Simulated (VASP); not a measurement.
Write the native input for VASP 6.6.1 that does the following.

```yaml
Task: work function
Functional: PBE
Potentials_or_basis: VASP PAW PBE potentials, release 64 (S, Ta_pv, In_d)
Cutoff: 520 eV
k_mesh: 9 × 9 × 1
Occupations: gaussian, width 0.05 eV
Spin: no spin polarisation
Dipole_correction: yes
Further_INCAR_settings: ALGO = Normal; EDIFF = 1e-07
```

The structure of Ta2InS4 lies in POSCAR:

```
Ta2InS4
1.0
    3.3157507391      0.0000000000      0.0000000000
   -1.6578753696      2.8715243727      0.0000000000
    0.0000000000      0.0000000000     26.9367971823
S Ta In
4 2 1
Direct
    0.6666666700      0.3333333400      0.2784295382
    0.6666666700      0.3333333400      0.3937510069
    0.6666666700      0.3333333400      0.6062489931
    0.6666666700      0.3333333400      0.7215704618
    0.0000000000      0.0000000000      0.3360902725
    0.0000000000      0.0000000000      0.6639097275
    0.6666666700      0.3333333400      0.5000000000
```

The cell isn't the ideal one: the (0 0 1) slab of TaInS2, cut from the database cell, not relaxed.

One way to write it, as run:

INCAR

```
SYSTEM = Ta2InS4
PREC = Accurate
ENCUT = 520
EDIFF = 1E-7
ISMEAR = 0
SIGMA = 0.05
LREAL = .FALSE.
LASPH = .TRUE.
NELM = 60
ALGO = Normal
ISIF = 2
LWAVE = .FALSE.
LCHARG = .TRUE.
LDIPOL = .TRUE.
IDIPOL = 3
DIPOL = 0.5 0.5 0.500
GGA = PE
LELF = .TRUE.
LVHAR = .TRUE.
LVACPOTAV = .TRUE.
```

KPOINTS

```
Automatic mesh
0
G
  9 9 1
  0 0 0
```

Potentials or basis: VASP PAW PBE potentials, release 64 (S, Ta_pv, In_d).

The run is started by

```sh
$ cat potpaw_PBE.64/S/POTCAR potpaw_PBE.64/Ta_pv/POTCAR potpaw_PBE.64/In_d/POTCAR > POTCAR
$ mpirun -np 1 vasp_std > vasp.out
```

It gave:

```yaml
Largest_force: 0.292 eV/Å
Band_gap_on_the_k_mesh: none (metal or under the smearing width)
Work_function_of_the_upper_face: 5.75 eV
Work_function_of_the_lower_face: 5.75 eV
```

Run time: 4.9 min on 1 thread of Intel(R) Xeon(R) Platinum 8488C (Sapphire Rapids), on a shared host, peak memory 0.45 GiB.
